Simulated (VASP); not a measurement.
# Ir3Rh (Pm-3m) in VASP: notebook

The runs below take Ir3Rh through single point, relaxation of cell and atoms, with PBEsol.

All numbers are computed with VASP 6.6.1; they aren't measurements. Logs are shortened: lines on timing, memory, paths and dates and some standing lists are left out, and cuts for length are marked.

### Step 1. The cell of the first run

Symmetry: Pm-3m, No. 221, cubic system. Conventional cell: a = 3.818 Å, b = 3.818 Å, c = 3.818 Å, α = 90.00°, β = 90.00°, γ = 90.00°. Within 3.6 Å of Ir (site symmetry 4/mmm) lie 8 Ir at 2.70 Å and 4 Rh at 2.70 Å. Rh (site symmetry m-3m) has 12 Ir at 2.70 Å within 3.6 Å.

### Step 2. Single point, PBEsol

Contents of INCAR:

```
  PREC = Accurate
  ENCUT = 500
  EDIFF = 1E-6
  ISMEAR = -1
  SIGMA = 0.1
  LREAL = False
  LASPH = True
  NELM = 120
  ALGO = Normal
  ISIF = 2
  LWAVE = False
  LCHARG = False
  GGA = PS
  NBANDS = 29
  GGA_COMPAT = False
```

Contents of KPOINTS:

```
Automatic mesh
0
Gamma
  5 5 5
```

Contents of POSCAR:

```
Ir3Rh
1.0
    3.8178388808      0.0000000000      0.0000000000
    0.0000000000      3.8178388808      0.0000000000
    0.0000000000      0.0000000000      3.8178388808
Ir Rh
3 1
Direct
    0.5000000000      0.0000000000      0.5000000000
    0.0000000000      0.5000000000      0.5000000000
    0.5000000000      0.5000000000      0.0000000000
    0.0000000000      0.0000000000      0.0000000000
```

Potentials or basis: VASP PAW PBE potentials, release 64 (Ir, Rh_pv).

Launch:

```
$ cat potpaw_PBE.64/Ir/POTCAR potpaw_PBE.64/Rh_pv/POTCAR > POTCAR
$ mpirun -np 1 vasp_std > vasp.out
```

OUTCAR:

```text
PREC = Accurate
   ENCUT = 500
   EDIFF = 1E-6
   ISMEAR = -1
   LREAL = False
   LASPH = True
   NELM = 120
   ISIF = 2
   GGA = PS

 ion  position               nearest neighbor table
   1  0.500  0.000  0.500-   2 2.70   3 2.70   4 2.70   3 2.70   4 2.70   2 2.70   3 2.70   3 2.70
                             2 2.70   4 2.70   4 2.70   2 2.70
   2  0.000  0.500  0.500-   1 2.70   3 2.70   4 2.70   3 2.70   4 2.70   1 2.70   4 2.70   4 2.70
                             1 2.70   3 2.70   3 2.70   1 2.70
   3  0.500  0.500  0.000-   1 2.70   2 2.70   4 2.70   1 2.70   2 2.70   1 2.70   4 2.70   1 2.70
                             2 2.70   4 2.70   2 2.70   4 2.70
   4  0.000  0.000  0.000-   1 2.70   2 2.70   3 2.70   1 2.70   2 2.70   2 2.70   3 2.70   2 2.70
                             1 2.70   3 2.70   1 2.70   3 2.70

  LATTYP: Found a simple cubic cell.
 ALAT       =     3.8178388808

  Lattice vectors:

 A1 = (   3.8178388808,   0.0000000000,   0.0000000000)
 A2 = (   0.0000000000,   3.8178388808,   0.0000000000)
 A3 = (   0.0000000000,   0.0000000000,   3.8178388808)

Analysis of symmetry for initial positions (statically):
=====================================================================
 Subroutine PRICEL returns:
 Original cell was already a primitive cell.

 Routine SETGRP: Setting up the symmetry group for a
 simple cubic supercell.

 Subroutine GETGRP returns: Found 48 space group operations
 (whereof 48 operations were pure point group operations)
 out of a pool of 48 trial point group operations.

The static configuration has the point symmetry O_h .

Analysis of symmetry for dynamics (positions and initial velocities):
=====================================================================
 Subroutine PRICEL returns:
 Original cell was already a primitive cell.

 Routine SETGRP: Setting up the symmetry group for a
 simple cubic supercell.

 Subroutine GETGRP returns: Found 48 space group operations
 (whereof 48 operations were pure point group operations)
 out of a pool of 48 trial point group operations.

The dynamic configuration has the point symmetry O_h .

 Subroutine INISYM returns: Found 48 space group operations
 (whereof 48 operations are pure point group operations),
 and found     1 'primitive' translations

----------------------------------------------------------------------------------------

                                     Primitive cell

[... 78 lines left out ...]
   NELM   =    120;   NELMIN=  2; NELMDL= -5     # of ELM steps
   EDIFF  = 0.1E-05   stopping-criterion for ELM
   LREAL  =      F    real-space projection
   EDIFFG = 0.1E-04   stopping-criterion for IOM
   NSW    =      0    number of steps for IOM
   IBRION =     -1    ionic relax: 0-MD 1-quasi-New 2-CG
   NFREE  =      0    steps in history (QN), initial steepest desc. (CG)
   ISIF   =      2    stress and relaxation
   ISYM   =      2    0-nonsym 1-usesym 2-fastsym
   POTIM  = 0.5000    time-step for ionic-motion
   TEBEG  =    0.0;   TEEND  =   0.0 temperature during run
   PSTRESS=    0.0 pullay stress
   NELECT =      42.0000    total number of electrons
   NUPDOWN=      -1.0000    fix difference up-down
   EMIN   =  10.00;   EMAX   =-10.00  energy-range for DOS
   EFERMI =   0.00;   METHOD = LEGACY
   ISMEAR =    -1;   SIGMA  =   0.10  broadening in eV -4-tet -1-fermi 0-gaus
   EFERMI_NEDOS =   21; number of points for ismear=-14 and -15
   IALGO  =     38    algorithm
   IMIX   =      4    mixing-type and parameters
     AMIX     =   0.40;   BMIX     =  1.00
     AMIX_MAG =   1.60;   BMIX_MAG =  1.00
  volume/ion in A,a.u.               =      13.91        93.88
  Fermi-wavevector in a.u.,A,eV,Ry     =   1.490529  2.816691 30.227733  2.221676
  Thomas-Fermi vector in A             =   2.603299
   LORBIT       =      0    0 simple, 1 ext, 2 COOP (PROOUT), +10 PAW based schemes
   GGA     = PS    functional components
   LHFCALC =     F    Hartree Fock is set to
   AEXX    =    0.0000 exact exchange contribution
   IVDW    =     0    specifies the selected vdW correction
   LEPSILON=     F    determine dielectric tensor
   LRPA    =     F    only Hartree local field effects (RPA)
 non-spin polarized calculation
  energy-cutoff  :      500.00
  volume of cell :       55.65
 maximum number of plane-waves:      1423
 NGX is ok and might be reduce to    28
   NGX = 13   NGY = 13   NGZ = 13

 number of electron      42.0000005 magnetization

 Free energy of the ion-electron system (eV)
  ---------------------------------------------------
  ext. energy  EPLUGINS =         0.00000000
  ---------------------------------------------------
  free energy    TOTEN  =       -37.76290904 eV

  energy without entropy =      -37.61516208  energy(sigma->0) =      -37.68903556

 E-fermi :  10.8260     XC(G=0): -14.1904

 val. band max:       10.7644561634   @ k =   0.2000   0.2000   0.0000
 cond. band min:      10.8329715840   @ k =   0.2000   0.0000   0.0000
 fundamental gap:      0.0685154206
 Fermi energy:        10.8260141155

 k-point     1 :       0.0000    0.0000    0.0000
  band No.  band energies     occupation
      1     -36.2587      2.00000
      2     -36.2587      2.00000
      3     -36.2587      2.00000
      4       0.1675      2.00000
      5       3.0544      2.00000
      6       3.1994      2.00000
[... 309 lines left out ...]
     28      18.0653      0.00000
     29      18.0653      0.00000

------------------------ aborting loop because EDIFF is reached ----------------------------------------

  FORCE on cell =-STRESS in cart. coord.  units (eV):
  Direction    XX          YY          ZZ          XY          YZ          ZX
  --------------------------------------------------------------------------------------
  -------------------------------------------------------------------------------------
  Total        0.2484984      0.2484984      0.2484984     -0.0000000      0.0000000      0.0000000
  in kB        7.1545341      7.1545341      7.1545341     -0.0000000      0.0000000      0.0000000
  external PRESSURE =       7.1545341 kB  Pullay stress =       0.0000000 kB

 VOLUME and BASIS-vectors are now :
 -----------------------------------------------------------------------------
  energy-cutoff  :      500.00
  volume of cell :       55.65
      direct lattice vectors                 reciprocal lattice vectors
     3.817838881  0.000000000  0.000000000     0.261928288  0.000000000  0.000000000
     0.000000000  3.817838881  0.000000000     0.000000000  0.261928288  0.000000000
     0.000000000  0.000000000  3.817838881     0.000000000  0.000000000  0.261928288

 POSITION                                       TOTAL-FORCE (eV/Angst)
 -----------------------------------------------------------------------------------
      1.90892      0.00000      1.90892         0.000000      0.000000      0.000000
      0.00000      1.90892      1.90892         0.000000      0.000000      0.000000
      1.90892      1.90892      0.00000         0.000000      0.000000      0.000000
      0.00000      0.00000      0.00000         0.000000      0.000000      0.000000
 -----------------------------------------------------------------------------------
    total drift:                               -0.000000      0.000000      0.000000

  FREE ENERGIE OF THE ION-ELECTRON SYSTEM (eV)
  ---------------------------------------------------
  free  energy   TOTEN  =       -37.7629090426 eV

  energy  without entropy=      -37.6151620794  energy(sigma->0) =      -37.68903556
```

stdout:

```text
POSCAR found type information on POSCAR IrRh
 POSCAR found :  2 types and       4 ions
 scaLAPACK will be used
 -----------------------------------------------------------------------------
|                                                                             |
|                                                                             |
|     You enforced a specific xc type in the INCAR file but a different       |
|     I HOPE YOU KNOW WHAT YOU ARE DOING!                                     |
|                                                                             |
 -----------------------------------------------------------------------------

 LDA part: xc-table for (Slater+PW92), standard interpolation
 POSCAR, INCAR and KPOINTS ok, starting setup
 FFT: planning ... GRIDC
 FFT: planning ... GRID_SOFT
 FFT: planning ... GRID
 WAVECAR not read
 entering main loop
```

It took 13 s on 1 thread of Intel Xeon Platinum 8375C at 2.90GHz (Ice Lake), shared host; peak memory 0.16 GiB.

What came out:

```
Free energy            : -37.7629 eV
Pressure               : 0.7 GPa
Band gap on the k mesh : zero (bands 21 and 22 overlap by 1.95 eV)
```

Caveat: the PAW data sets were made with another functional, which shifts forces and pressure a little; spin-orbit coupling is left out, which moves the levels of the heavy elements.

### Step 3. Relaxation of cell and atoms, PBEsol

This run uses another cell than the first one, of 14.16 Å³/atom.

Contents of INCAR:

```
SYSTEM = Ir3Rh
PREC = Accurate
ENCUT = 500
EDIFF = 1E-7
ISMEAR = -1
SIGMA = 0.1
LREAL = .FALSE.
LASPH = .TRUE.
NELM = 120
ALGO = Normal
ISIF = 3
LWAVE = .FALSE.
LCHARG = .FALSE.
GGA = PS
IBRION = 2
NSW = 60
EDIFFG = -0.01
GGA_COMPAT = .FALSE.
NELMIN = 4
```

Contents of KPOINTS:

```
regular mesh
0
G
  5 5 5
  0 0 0
```

Contents of POSCAR:

```
Ir3Rh
1.0
    3.8403358500      0.0000000000      0.0000000000
    0.0000000000      3.8403358500      0.0000000000
    0.0000000000      0.0000000000      3.8403358500
Ir Rh
3 1
Direct
    0.5000000013      0.0000000000      0.5000000013
    0.0000000000      0.5000000013      0.5000000013
    0.5000000013      0.5000000013      0.0000000000
    0.0000000000      0.0000000000      0.0000000000
```

Potentials or basis: VASP PAW PBE potentials, release 64 (Ir, Rh_pv).

Launch:

```
$ cat potpaw_PBE.64/Ir/POTCAR potpaw_PBE.64/Rh_pv/POTCAR > POTCAR
$ mpirun -np 1 vasp_std > vasp.out
```

OUTCAR:

```text
SYSTEM = Ir3Rh
   PREC = Accurate
   ENCUT = 500
   EDIFF = 1E-7
   ISMEAR = -1
   LREAL = .FALSE.
   LASPH = .TRUE.
   NELM = 120
   ISIF = 3
   GGA = PS
   IBRION = 2
   NSW = 60
   EDIFFG = -0.01
   NELMIN = 4

 ion  position               nearest neighbor table
   1  0.500  0.000  0.500-   2 2.72   3 2.72   4 2.72   3 2.72   2 2.72   3 2.72   4 2.72   2 2.72
                             4 2.72   3 2.72   2 2.72   4 2.72
   2  0.000  0.500  0.500-   1 2.72   3 2.72   4 2.72   3 2.72   1 2.72   3 2.72   4 2.72   1 2.72
                             4 2.72   1 2.72   3 2.72   4 2.72
   3  0.500  0.500  0.000-   1 2.72   2 2.72   4 2.72   2 2.72   1 2.72   1 2.72   4 2.72   2 2.72
                             4 2.72   1 2.72   2 2.72   4 2.72
   4  0.000  0.000  0.000-   1 2.72   2 2.72   3 2.72   3 2.72   1 2.72   2 2.72   1 2.72   3 2.72
                             2 2.72   1 2.72   2 2.72   3 2.72

  LATTYP: Found a simple cubic cell.
 ALAT       =     3.8403358500

  Lattice vectors:

 A1 = (   3.8403358500,   0.0000000000,   0.0000000000)
 A2 = (   0.0000000000,   3.8403358500,   0.0000000000)
 A3 = (   0.0000000000,   0.0000000000,   3.8403358500)

Analysis of symmetry for initial positions (statically):
=====================================================================
 Subroutine PRICEL returns:
 Original cell was already a primitive cell.

 Routine SETGRP: Setting up the symmetry group for a
 simple cubic supercell.

 Subroutine GETGRP returns: Found 48 space group operations
 (whereof 48 operations were pure point group operations)
 out of a pool of 48 trial point group operations.

The static configuration has the point symmetry O_h .

Analysis of symmetry for dynamics (positions and initial velocities):
=====================================================================
 Subroutine PRICEL returns:
 Original cell was already a primitive cell.

 Routine SETGRP: Setting up the symmetry group for a
 simple cubic supercell.

 Subroutine GETGRP returns: Found 48 space group operations
[... 99 lines left out ...]
   ISYM   =      2    0-nonsym 1-usesym 2-fastsym
   POTIM  = 0.5000    time-step for ionic-motion
   TEBEG  =    0.0;   TEEND  =   0.0 temperature during run
   PSTRESS=    0.0 pullay stress
   NELECT =      42.0000    total number of electrons
   NUPDOWN=      -1.0000    fix difference up-down
   EMIN   =  10.00;   EMAX   =-10.00  energy-range for DOS
   EFERMI =   0.00;   METHOD = LEGACY
   ISMEAR =    -1;   SIGMA  =   0.10  broadening in eV -4-tet -1-fermi 0-gaus
   EFERMI_NEDOS =   21; number of points for ismear=-14 and -15
   IALGO  =     38    algorithm
   IMIX   =      4    mixing-type and parameters
     AMIX     =   0.40;   BMIX     =  1.00
     AMIX_MAG =   1.60;   BMIX_MAG =  1.00
  volume/ion in A,a.u.               =      14.16        95.55
  Fermi-wavevector in a.u.,A,eV,Ry     =   1.481797  2.800190 29.874618  2.195722
  Thomas-Fermi vector in A             =   2.595663
   LORBIT       =      0    0 simple, 1 ext, 2 COOP (PROOUT), +10 PAW based schemes
   GGA     = PS    functional components
   LHFCALC =     F    Hartree Fock is set to
   AEXX    =    0.0000 exact exchange contribution
   IVDW    =     0    specifies the selected vdW correction
   LEPSILON=     F    determine dielectric tensor
   LRPA    =     F    only Hartree local field effects (RPA)
 conjugate gradient relaxation of ions
 non-spin polarized calculation
  energy-cutoff  :      500.00
  volume of cell :       56.64
 maximum number of plane-waves:      1446
   NGX = 15   NGY = 15   NGZ = 15

--------------------------------------- Ionic step        1  -------------------------------------------

 number of electron      42.0000003 magnetization

 Free energy of the ion-electron system (eV)
  ---------------------------------------------------
  ext. energy  EPLUGINS =         0.00000000
  ---------------------------------------------------
  free energy    TOTEN  =       -37.74807487 eV

  energy without entropy =      -37.59668415  energy(sigma->0) =      -37.67237951

------------------------ aborting loop because EDIFF is reached ----------------------------------------

  FORCE on cell =-STRESS in cart. coord.  units (eV):
  Direction    XX          YY          ZZ          XY          YZ          ZX
  --------------------------------------------------------------------------------------
  -------------------------------------------------------------------------------------
  Total       -1.9547200     -1.9547200     -1.9547200     -0.0000000      0.0000000     -0.0000000
  in kB      -55.2952110    -55.2952110    -55.2952110     -0.0000000      0.0000000     -0.0000000
  external PRESSURE =     -55.2952110 kB  Pullay stress =       0.0000000 kB
[... 101 lines left out ...]
--------------------------------------- Ionic step        4  -------------------------------------------

 number of electron      42.0000005 magnetization

 Free energy of the ion-electron system (eV)
  ---------------------------------------------------
  ext. energy  EPLUGINS =         0.00000000
  ---------------------------------------------------
  free energy    TOTEN  =       -37.76361650 eV

  energy without entropy =      -37.61547562  energy(sigma->0) =      -37.68954606

 E-fermi :  10.7915     XC(G=0): -14.1788

 val. band max:       10.7302593208   @ k =   0.2000   0.2000   0.0000
 cond. band min:      10.7998031978   @ k =   0.2000   0.0000   0.0000
 fundamental gap:      0.0695438770
 Fermi energy:        10.7915131574

 k-point     1 :       0.0000    0.0000    0.0000
  band No.  band energies     occupation
      1     -36.2863      2.00000
      2     -36.2863      2.00000
      3     -36.2863      2.00000
      4       0.1527      2.00000
      5       3.0420      2.00000
      6       3.1865      2.00000
[... 300 lines left out ...]
  FREE ENERGIE OF THE ION-ELECTRON SYSTEM (eV)
  ---------------------------------------------------
  free  energy   TOTEN  =       -37.7636164995 eV

  energy  without entropy=      -37.6154756228  energy(sigma->0) =      -37.68954606

 reached required accuracy - stopping structural energy minimisation
```

CONTCAR:

```text
Ir3Rh
   1.00000000000000
     3.8202900676545291    0.0000000000000000   -0.0000000000000000
    -0.0000000000000000    3.8202900676545291   -0.0000000000000000
     0.0000000000000000    0.0000000000000000    3.8202900676545291
  Ir              Rh
     3     1
Direct
     0.5000000013000019    0.0000000000000000    0.5000000013000019
     0.0000000000000000    0.5000000013000019    0.5000000013000019
     0.5000000013000019    0.5000000013000019    0.0000000000000000
     0.0000000000000000    0.0000000000000000    0.0000000000000000

  0.00000000E+00  0.00000000E+00  0.00000000E+00
  0.00000000E+00  0.00000000E+00  0.00000000E+00
  0.00000000E+00  0.00000000E+00  0.00000000E+00
  0.00000000E+00  0.00000000E+00  0.00000000E+00
```

It took 41 s on 1 thread of Intel Xeon Platinum 8375C at 2.90GHz (Ice Lake), shared host; peak memory 0.17 GiB.

What came out:

| Item | Value |
| --- | --- |
| Free energy | -37.7636 eV |
| Relaxed volume | 13.94 Å³/atom |
| Relaxed cell | a = 3.820 Å, b = 3.820 Å, c = 3.820 Å, α = 90.00°, β = 90.00°, γ = 90.00° |
| Space group after relaxing (to 0.1 Å) | Pm-3m (No. 221) |
| Energy gained by relaxing | 3.9 meV/atom |
| Ionic steps | 4 |
| Pressure after relaxing | 0.0 GPa |
| Band gap on the k mesh | zero (bands 21 and 22 overlap by 1.94 eV) |

The path:
```
step  energy change (eV)  largest force (eV/Å)  pressure (GPa)  volume (Å³)
   1              0.0000                0.0000           -5.53        56.64
   2              0.1943                0.0000           23.52        52.73
   3             -0.0155                0.0000           -0.13        55.77
   4             -0.0155                0.0000           -0.01        55.76
```

Final structure:
```
CELL_PARAMETERS angstrom
3.82029 0.00000 0.00000
0.00000 3.82029 0.00000
0.00000 0.00000 3.82029
ATOMIC_POSITIONS crystal
Ir 0.50000 0.00000 0.50000
Ir 0.00000 0.50000 0.50000
Ir 0.50000 0.50000 0.00000
Rh 0.00000 0.00000 0.00000
```

Levels at points of the mesh, in eV from the Fermi level:
```
           k point  band 18  band 19  band 20  band 21  band 22  band 23
(0.00, 0.00, 0.00)     1.01     1.01     1.01     1.04     1.63     1.63
```

Caveat: the PAW data sets were made with another functional, which shifts forces and pressure a little; spin-orbit coupling is left out, which moves the levels of the heavy elements.
